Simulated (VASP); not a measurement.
Wanted: the native input for a VASP 6.6.1 run.

| Property | Result |
| --- | --- |
| Task | single point |
| Functional | PBEsol |
| Potentials or basis | VASP PAW PBE potentials, release 64 (Sc_sv, Au) |
| Cutoff | 500 eV |
| k mesh | 7 × 7 × 7 |
| Occupations | methfessel-paxton, width 0.05 eV |
| Spin | no spin polarisation |
| Dipole correction | no |
| Further INCAR settings | ALGO = Normal; EDIFF = 1e-06; NBANDS = 30 |

The structure of ScAu3 lies in POSCAR:

```
ScAu3
1.0
    0.0000000000      3.2787663469      3.2787663469
    3.2787663469      0.0000000000      3.2787663469
    3.2787663469      3.2787663469      0.0000000000
Sc Au
1 3
Direct
    0.0000000000      0.0000000000      0.0000000000
    0.2500000000      0.2500000000      0.2500000000
    0.7500000000      0.7500000000      0.7500000000
    0.5000000000      0.5000000000      0.5000000000
```

The input as run:

INCAR

```
SYSTEM = ScAu3
  PREC = Accurate
  ENCUT = 500
  EDIFF = 1E-6
  ISMEAR = 1
  SIGMA = 0.05
  LREAL = .False.
  LASPH = .True.
  NELM = 120
  ALGO = Normal
  ISIF = 2
  LWAVE = .False.
  LCHARG = .True.
  GGA = PS
  LELF = .True.
  LVHAR = .True.
  NBANDS = 30
  GGA_COMPAT = .False.
```

KPOINTS

```
Automatic mesh
0
Gamma
  7 7 7
  0 0 0
```

Potentials or basis: VASP PAW PBE potentials, release 64 (Sc_sv, Au).

The run is started by

```console
$ cat potpaw_PBE.64/Sc_sv/POTCAR potpaw_PBE.64/Au/POTCAR > POTCAR
$ mpirun -np 1 vasp_std > vasp.out
```

It gave:

* Pressure: -0.1 GPa
* Band gap on the k mesh: zero (bands 22 and 23 overlap by 1.88 eV)

Caveat: the PAW data sets were made with another functional, which shifts forces and pressure a little; spin-orbit coupling is left out, which moves the levels of the heavy elements.

Run time: 42 s on 1 thread of AMD EPYC 7R13 Processor (Zen 3), on a shared host, peak memory 0.19 GiB.
